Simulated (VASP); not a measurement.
# ZrBrN (ZrBrN (Pmmn)) (Pmmn) in VASP: single point with PBEsol

Aim: the single point of ZrBrN (ZrBrN (Pmmn)) with PBEsol.

Program: VASP 6.6.1. These are calculated values, not measurements. Logs are shortened: lines on timing, memory, paths and dates and some standing lists are left out, and cuts for length are marked.

## (1) The cell of the first run

Symmetry: Pmmn, No. 59, orthorhombic system. Conventional cell: a = 3.586 Å, b = 4.102 Å, c = 9.015 Å, α = 90.00°, β = 90.00°, γ = 90.00°. Zr (site symmetry mm2) has 4 N at 2.13 to 2.14 Å and 2 Br at 2.75 Å within 2.8 Å. Br (site symmetry mm2) has 2 Zr at 2.75 Å and 1 N at 3.23 Å and 2 Br at 3.59 Å within 3.6 Å. N (site symmetry mm2) has 4 Zr at 2.13 to 2.14 Å and 4 N at 2.77 Å within 2.8 Å.

## (2) Single point, PBEsol

Input file INCAR:

```
SYSTEM = ZrBrN
PREC = Accurate ; ENCUT = 520
EDIFF = 1E-6 ; ISMEAR = -1
SIGMA = 0.01 ; LREAL = Auto
LASPH = .TRUE. ; NELM = 60
ALGO = Normal ; ISIF = 2
LWAVE = .FALSE. ; LCHARG = .TRUE.
GGA = PS ; LELF = .TRUE.
LVHAR = .TRUE. ; NBANDS = 168
```

Input file KPOINTS:

```
Automatic mesh
0
G
  1 1 1
  0 0 0
```

Input file POSCAR:

```
ZrBrN
1.0
   10.7592779029      0.0000000000      0.0000000000
    3.5864259676      8.2047736472      0.0000000000
    0.0000000000      0.0000000000      9.0151173924
Zr Br N
12 12 12
Direct
    0.0833333333      0.7500000000      0.0982585434
    0.2500000000      0.2500000000      0.0982585434
    0.0000000000      0.5000000000      0.9017414566
    0.1666666667      0.0000000000      0.9017414566
    0.4166666667      0.7500000000      0.0982585434
    0.5833333333      0.2500000000      0.0982585434
    0.3333333333      0.5000000000      0.9017414566
    0.5000000000      0.0000000000      0.9017414566
    0.7500000000      0.7500000000      0.0982585434
    0.9166666667      0.2500000000      0.0982585434
    0.6666666667      0.5000000000      0.9017414566
    0.8333333333      0.0000000000      0.9017414566
    0.0000000000      0.0000000000      0.6706824402
    0.1666666667      0.5000000000      0.6706824402
    0.0833333333      0.2500000000      0.3293175598
    0.2500000000      0.7500000000      0.3293175598
    0.3333333333      0.0000000000      0.6706824402
    0.5000000000      0.5000000000      0.6706824402
    0.4166666667      0.2500000000      0.3293175598
    0.5833333333      0.7500000000      0.3293175598
    0.6666666667      0.0000000000      0.6706824402
    0.8333333333      0.5000000000      0.6706824402
    0.7500000000      0.2500000000      0.3293175598
    0.9166666667      0.7500000000      0.3293175598
    0.0000000000      0.0000000000      0.0287060382
    0.1666666667      0.5000000000      0.0287060382
    0.0833333333      0.2500000000      0.9712939618
    0.2500000000      0.7500000000      0.9712939618
    0.3333333333      0.0000000000      0.0287060382
    0.5000000000      0.5000000000      0.0287060382
    0.4166666667      0.2500000000      0.9712939618
    0.5833333333      0.7500000000      0.9712939618
    0.6666666667      0.0000000000      0.0287060382
    0.8333333333      0.5000000000      0.0287060382
    0.7500000000      0.2500000000      0.9712939618
    0.9166666667      0.7500000000      0.9712939618
```

Potentials or basis: VASP PAW PBE potentials, release 64 (Zr_sv, Br, N).

Started as:

```
cat potpaw_PBE.64/Zr_sv/POTCAR potpaw_PBE.64/Br/POTCAR potpaw_PBE.64/N/POTCAR > POTCAR
mpirun -np 1 vasp_gam > vasp.out
```

OUTCAR:

```text
SYSTEM = ZrBrN
   PREC = Accurate
   ENCUT = 520
   EDIFF = 1E-6
   ISMEAR = -1
   LREAL = Auto
   LASPH = .TRUE.
   NELM = 60
   ISIF = 2
   GGA = PS

 ion  position               nearest neighbor table
   1  0.083  0.750  0.098-  36 2.13  28 2.13  25 2.14  26 2.14  24 2.75  16 2.75   3 3.25   7 3.25
                            12 3.25   4 3.25   9 3.59   5 3.59
   2  0.250  0.250  0.098-  27 2.13  31 2.13  29 2.14  26 2.14  15 2.75  19 2.75   4 3.25   7 3.25
                             3 3.25   8 3.25   6 3.59  10 3.59
   3  0.000  0.500  0.902-  26 2.13  34 2.13  27 2.14  36 2.14  14 2.75  22 2.75   1 3.25  10 3.25
                             9 3.25   2 3.25   7 3.59  11 3.59
   4  0.167  0.000  0.902-  29 2.13  25 2.13  28 2.14  27 2.14  17 2.75  13 2.75   2 3.25   5 3.25
                            10 3.25   1 3.25   8 3.59  12 3.59
   5  0.417  0.750  0.098-  32 2.13  28 2.13  30 2.14  29 2.14  20 2.75  16 2.75   8 3.25   4 3.25
                            11 3.25   7 3.25   9 3.59   1 3.59
   6  0.583  0.250  0.098-  31 2.13  35 2.13  33 2.14  30 2.14  19 2.75  23 2.75   8 3.25   7 3.25
                            12 3.25  11 3.25   2 3.59  10 3.59
   7  0.333  0.500  0.902-  26 2.13  30 2.13  28 2.14  31 2.14  14 2.75  18 2.75   2 3.25   1 3.25
                             6 3.25   5 3.25   3 3.59  11 3.59
   8  0.500  0.000  0.902-  29 2.13  33 2.13  32 2.14  31 2.14  17 2.75  21 2.75   5 3.25   6 3.25
                             2 3.25   9 3.25   4 3.59  12 3.59
   9  0.750  0.750  0.098-  32 2.13  36 2.13  34 2.14  33 2.14  20 2.75  24 2.75  11 3.25  12 3.25
                             3 3.25   8 3.25   5 3.59   1 3.59
  10  0.917  0.250  0.098-  27 2.13  35 2.13  34 2.14  25 2.14  15 2.75  23 2.75   3 3.25   4 3.25
                            11 3.25  12 3.25   2 3.59   6 3.59
  11  0.667  0.500  0.902-  34 2.13  30 2.13  32 2.14  35 2.14  22 2.75  18 2.75   9 3.25   5 3.25
                            10 3.25   6 3.25   3 3.59   7 3.59
  12  0.833  0.000  0.902-  33 2.13  25 2.13  35 2.14  36 2.14  21 2.75  13 2.75   9 3.25   6 3.25
                             1 3.25  10 3.25   8 3.59   4 3.59
  13  0.000  0.000  0.671-   4 2.75  12 2.75
  14  0.167  0.500  0.671-   7 2.75   3 2.75
  15  0.083  0.250  0.329-  10 2.75   2 2.75
  16  0.250  0.750  0.329-   1 2.75   5 2.75
  17  0.333  0.000  0.671-   4 2.75   8 2.75
  18  0.500  0.500  0.671-   7 2.75  11 2.75
  19  0.417  0.250  0.329-   6 2.75   2 2.75
  20  0.583  0.750  0.329-   5 2.75   9 2.75
  21  0.667  0.000  0.671-  12 2.75   8 2.75
  22  0.833  0.500  0.671-  11 2.75   3 2.75
  23  0.750  0.250  0.329-   6 2.75  10 2.75
  24  0.917  0.750  0.329-   1 2.75   9 2.75
  25  0.000  0.000  0.029-   4 2.13  12 2.13  10 2.14   1 2.14
  26  0.167  0.500  0.029-   7 2.13   3 2.13   1 2.14   2 2.14
  27  0.083  0.250  0.971-  10 2.13   2 2.13   4 2.14   3 2.14
  28  0.250  0.750  0.971-   1 2.13   5 2.13   4 2.14   7 2.14
  29  0.333  0.000  0.029-   4 2.13   8 2.13   5 2.14   2 2.14
  30  0.500  0.500  0.029-   7 2.13  11 2.13   5 2.14   6 2.14
  31  0.417  0.250  0.971-   6 2.13   2 2.13   7 2.14   8 2.14
  32  0.583  0.750  0.971-   5 2.13   9 2.13   8 2.14  11 2.14
  33  0.667  0.000  0.029-  12 2.13   8 2.13   9 2.14   6 2.14
  34  0.833  0.500  0.029-  11 2.13   3 2.13  10 2.14   9 2.14
  35  0.750  0.250  0.971-   6 2.13  10 2.13  11 2.14  12 2.14
  36  0.917  0.750  0.971-   1 2.13   9 2.13   3 2.14  12 2.14

  LATTYP: Found a simple monoclinic cell.
 ALAT       =     8.9543711015
 B/A-ratio  =     1.0067839818
 C/A-ratio  =     1.2015671208
 COS(beta)  =    -0.4005223736

  Lattice vectors:

 A1 = (   3.5864259676,   8.2047736472,   0.0000000000)
 A2 = (   0.0000000000,   0.0000000000,  -9.0151173924)
 A3 = ( -10.7592779029,   0.0000000000,   0.0000000000)

Analysis of symmetry for initial positions (statically):
=====================================================================
 Subroutine PRICEL returns following result:

  LATTYP: Found a simple orthorhombic cell.
 ALAT       =     3.5864259684
 B/A-ratio  =     1.1438649117
 C/A-ratio  =     2.5136772575

  Lattice vectors:

 A1 = (  -3.5864259684,  -0.0000000000,   0.0000000000)
 A2 = (   0.0000000004,  -4.1023868236,   0.0000000000)
 A3 = (   0.0000000000,   0.0000000000,   9.0151173924)

   6 primitive cells build up your supercell.

 Routine SETGRP: Setting up the symmetry group for a
 simple monoclinic supercell.

 Subroutine GETGRP returns: Found  4 space group operations
 (whereof  2 operations were pure point group operations)
 out of a pool of  4 trial point group operations.

The static configuration has the point symmetry C_2 .
 The point group associated with its full space group is C_2h.

Analysis of symmetry for dynamics (positions and initial velocities):
=====================================================================
 Subroutine PRICEL returns following result:

  LATTYP: Found a simple orthorhombic cell.
 ALAT       =     3.5864259684
 B/A-ratio  =     1.1438649117
 C/A-ratio  =     2.5136772575

  Lattice vectors:

 A1 = (  -3.5864259684,  -0.0000000000,   0.0000000000)
 A2 = (   0.0000000004,  -4.1023868236,   0.0000000000)
 A3 = (   0.0000000000,   0.0000000000,   9.0151173924)

   6 primitive cells build up your supercell.

 Routine SETGRP: Setting up the symmetry group for a
 simple monoclinic supercell.

 Subroutine GETGRP returns: Found  4 space group operations
 (whereof  2 operations were pure point group operations)
 out of a pool of  4 trial point group operations.

The dynamic configuration has the point symmetry C_2 .
 The point group associated with its full space group is C_2h.

 Subroutine INISYM returns: Found  4 space group operations
 (whereof  2 operations are pure point group operations),
 and found     6 'primitive' translations

----------------------------------------------------------------------------------------

                                     Primitive cell

  volume of cell :     132.6386

  direct lattice vectors                    reciprocal lattice vectors
    -3.586425968 -0.000000000  0.000000000    -0.278829121 -0.000000000  0.000000000
     0.000000000 -4.102386824  0.000000000     0.000000000 -0.243760533  0.000000000
     0.000000000  0.000000000  9.015117392     0.000000000  0.000000000  0.110924790

  length of vectors
     3.586425968  4.102386824  9.015117392     0.278829121  0.243760533  0.110924790

  position of ions in fractional coordinates (direct lattice)
     0.000000000  0.500000000  0.098258543
     0.500000000  0.000000000  0.901741457
     0.000000000  0.000000000  0.670682440
     0.500000000  0.500000000  0.329317560
     0.000000000  0.000000000  0.028706038
     0.500000000  0.500000000  0.971293962

  ion indices of the primitive-cell ions
   primitive index   ion index
                 1           1
                 2           3
                 3          13
                 4          24
                 5          25
                 6          36

----------------------------------------------------------------------------------------

 KPOINTS: Automatic mesh

Automatic generation of k-mesh.
 Grid dimensions read from file:
 generate k-points for:    1    1    1

 Generating k-lattice:

  Cartesian coordinates                     Fractional coordinates (reciprocal lattice)
     0.092943040 -0.040626756  0.000000000     1.000000000  0.000000000  0.000000000
     0.000000000  0.121880267  0.000000000     0.000000000  1.000000000  0.000000000
     0.000000000  0.000000000  0.110924790     0.000000000  0.000000000  1.000000000

  Length of vectors
     0.101434422  0.121880267  0.110924790

  Shift w.r.t. Gamma in fractional coordinates (k-lattice)
     0.000000000  0.000000000  0.000000000

 Subroutine IBZKPT returns following result:
 ===========================================

 Found      1 irreducible k-points:

 Following reciprocal coordinates:
            Coordinates               Weight
  0.000000  0.000000  0.000000      1.000000
   k-points           NKPTS =      1   k-points in BZ     NKDIM =      1   number of bands    NBANDS=    168
   number of dos      NEDOS =    301   number of ions     NIONS =     36
   total plane-waves  NPLWV = 392000
   dimension x,y,z NGX =    80 NGY =   70 NGZ =   70
   dimension x,y,z NGXF=   160 NGYF=  140 NGZF=  140
   ions per type =              12  12  12
   NGX,Y,Z   is equivalent  to a cutoff of  12.36, 13.00, 12.91 a.u.
   NGXF,Y,Z  is equivalent  to a cutoff of  24.72, 25.99, 25.82 a.u.
 SYSTEM =  ZrBrN
   PREC   = accura    normal or accurate (medium, high low for compatibility)
   ISTART =      0    job   : 0-new  1-cont  2-samecut
   ICHARG =      2    charge: 1-file 2-atom 10-const
   ISPIN  =      1    spin polarized calculation?
   LNONCOLLINEAR =      F non collinear calculations
   LSORBIT =      F    spin-orbit coupling
   LASPH  =      T    aspherical Exc in radial PAW
   ENCUT  =  520.0 eV  38.22 Ry    6.18 a.u.  20.01 16.65 16.76*2*pi/ulx,y,z
   NELM   =     60;   NELMIN=  2; NELMDL= -5     # of ELM steps
   EDIFF  = 0.1E-05   stopping-criterion for ELM
   LREAL  =      T    real-space projection
   EDIFFG = 0.1E-04   stopping-criterion for IOM
   NSW    =      0    number of steps for IOM
   IBRION =     -1    ionic relax: 0-MD 1-quasi-New 2-CG
   NFREE  =      0    steps in history (QN), initial steepest desc. (CG)
   ISIF   =      2    stress and relaxation
   ISYM   =      2    0-nonsym 1-usesym 2-fastsym
   POTIM  = 0.5000    time-step for ionic-motion
   TEBEG  =    0.0;   TEEND  =   0.0 temperature during run
   PSTRESS=    0.0 pullay stress
   NELECT =     288.0000    total number of electrons
   NUPDOWN=      -1.0000    fix difference up-down
   EMIN   =  10.00;   EMAX   =-10.00  energy-range for DOS
   EFERMI =   0.00;   METHOD = LEGACY
   ISMEAR =    -1;   SIGMA  =   0.01  broadening in eV -4-tet -1-fermi 0-gaus
   EFERMI_NEDOS =   21; number of points for ismear=-14 and -15
   IALGO  =     38    algorithm
   IMIX   =      4    mixing-type and parameters
     AMIX     =   0.40;   BMIX     =  1.00
     AMIX_MAG =   1.60;   BMIX_MAG =  1.00
  volume/ion in A,a.u.               =      22.11       149.18
  Fermi-wavevector in a.u.,A,eV,Ry     =   1.166627  2.204605 18.517776  1.361018
  Thomas-Fermi vector in A             =   2.303138
   LORBIT       =      0    0 simple, 1 ext, 2 COOP (PROOUT), +10 PAW based schemes
   GGA     = PS    functional components
   LHFCALC =     F    Hartree Fock is set to
   AEXX    =    0.0000 exact exchange contribution
   IVDW    =     0    specifies the selected vdW correction
   LEPSILON=     F    determine dielectric tensor
   LRPA    =     F    only Hartree local field effects (RPA)
 non-spin polarized calculation
  energy-cutoff  :      520.00
  volume of cell :      795.83
 maximum number of plane-waves:     10714
   NGX = 41   NGY = 33   NGZ = 33

 number of electron     288.0000013 magnetization

 Free energy of the ion-electron system (eV)
  ---------------------------------------------------
  ext. energy  EPLUGINS =         0.00000000
  ---------------------------------------------------
  free energy    TOTEN  =      -294.31916192 eV

  energy without entropy =     -294.31916192  energy(sigma->0) =     -294.31916192

 E-fermi :   3.3088     XC(G=0):  -9.2423

 val. band max:        2.9321822532   @ k =   0.0000   0.0000   0.0000
 cond. band min:       4.6835563364   @ k =   0.0000   0.0000   0.0000
 fundamental gap:      1.7513740831
 Fermi energy:         3.3087572032

 k-point     1 :       0.0000    0.0000    0.0000
  band No.  band energies     occupation
      1     -45.2933      2.00000
      2     -45.2526      2.00000
      3     -45.2526      2.00000
      4     -45.2420      2.00000
      5     -45.2420      2.00000
      6     -45.2406      2.00000
[... 148 lines left out ...]
    155       6.0793      0.00000
    156       6.1264      0.00000
 [bands above 156 left out]

------------------------ aborting loop because EDIFF is reached ----------------------------------------

  FORCE on cell =-STRESS in cart. coord.  units (eV):
  Direction    XX          YY          ZZ          XY          YZ          ZX
  --------------------------------------------------------------------------------------
  -------------------------------------------------------------------------------------
  Total        5.6859584     -3.5450955      0.7853885      1.1216591      0.0000000      0.0000000
  in kB       11.4470386     -7.1370280      1.5811533      2.2581373      0.0000000      0.0000000
  external PRESSURE =       1.9637213 kB  Pullay stress =       0.0000000 kB

 VOLUME and BASIS-vectors are now :
 -----------------------------------------------------------------------------
  energy-cutoff  :      520.00
  volume of cell :      795.83
      direct lattice vectors                 reciprocal lattice vectors
    10.759277903  0.000000000  0.000000000     0.092943040 -0.040626756  0.000000000
     3.586425968  8.204773647  0.000000000     0.000000000  0.121880267  0.000000000
     0.000000000  0.000000000  9.015117392     0.000000000  0.000000000  0.110924790

 POSITION                                       TOTAL-FORCE (eV/Angst)
 -----------------------------------------------------------------------------------
      3.58643      6.15358      0.88581         0.000000      0.000000      0.036889
      3.58643      2.05119      0.88581         0.000000      0.000000      0.036889
      1.79321      4.10239      8.12931        -0.000000      0.000000     -0.036889
      1.79321      0.00000      8.12931         0.000000     -0.000000     -0.036889
      7.17285      6.15358      0.88581         0.000000     -0.000000      0.036889
      7.17285      2.05119      0.88581         0.000000     -0.000000      0.036889
[... 28 lines left out ...]
      8.96606      2.05119      8.75633         0.000000      0.000000      0.001697
     12.55249      6.15358      8.75633        -0.000000     -0.000000      0.001697
 -----------------------------------------------------------------------------------
    total drift:                                0.000000     -0.000000     -0.000001

  FREE ENERGIE OF THE ION-ELECTRON SYSTEM (eV)
  ---------------------------------------------------
  free  energy   TOTEN  =      -294.3191619245 eV

  energy  without entropy=     -294.3191619245  energy(sigma->0) =     -294.31916192
```

Run time: 3.9 min. Hardware: 1 thread of Intel Xeon Platinum 8375C at 2.90GHz (Ice Lake), shared host; peak memory 0.76 GiB.

What came out:

```
Free energy            : -294.3192 eV
Pressure               : 0.2 GPa
Largest force          : 0.037 eV/Å
Band gap on the k mesh : 1.75 eV
```

Forces in eV/Å, atoms in the order of the input:
```
Zr   0.000  0.000  0.037
Zr   0.000  0.000  0.037
Zr   0.000  0.000 -0.037
Zr   0.000  0.000 -0.037
Zr   0.000  0.000  0.037
Zr   0.000  0.000  0.037
Zr   0.000  0.000 -0.037
Zr   0.000  0.000 -0.037
Zr   0.000  0.000  0.037
Zr   0.000  0.000  0.037
Zr   0.000  0.000 -0.037
Zr   0.000  0.000 -0.037
Br   0.000  0.000 -0.009
Br   0.000  0.000 -0.009
Br   0.000  0.000  0.009
Br   0.000  0.000  0.009
Br   0.000  0.000 -0.009
Br   0.000  0.000 -0.009
Br   0.000  0.000  0.009
Br   0.000  0.000  0.009
Br   0.000  0.000 -0.009
Br   0.000  0.000 -0.009
Br   0.000  0.000  0.009
Br   0.000  0.000  0.009
N    0.000  0.000 -0.002
N    0.000  0.000 -0.002
N    0.000  0.000  0.002
N    0.000  0.000  0.002
N    0.000  0.000 -0.002
N    0.000  0.000 -0.002
N    0.000  0.000  0.002
N    0.000  0.000  0.002
N    0.000  0.000 -0.002
N    0.000  0.000 -0.002
N    0.000  0.000  0.002
N    0.000  0.000  0.002
```

Caveat: the k points lie up to 0.77 Å⁻¹ apart; the PAW data sets were made with another functional, which shifts forces and pressure a little; this functional lacks dispersion, which binds the layers, so the pressure and a relaxed spacing across them are unreliable. PBEsol gaps usually lie below the measured ones, often by a third to a half.
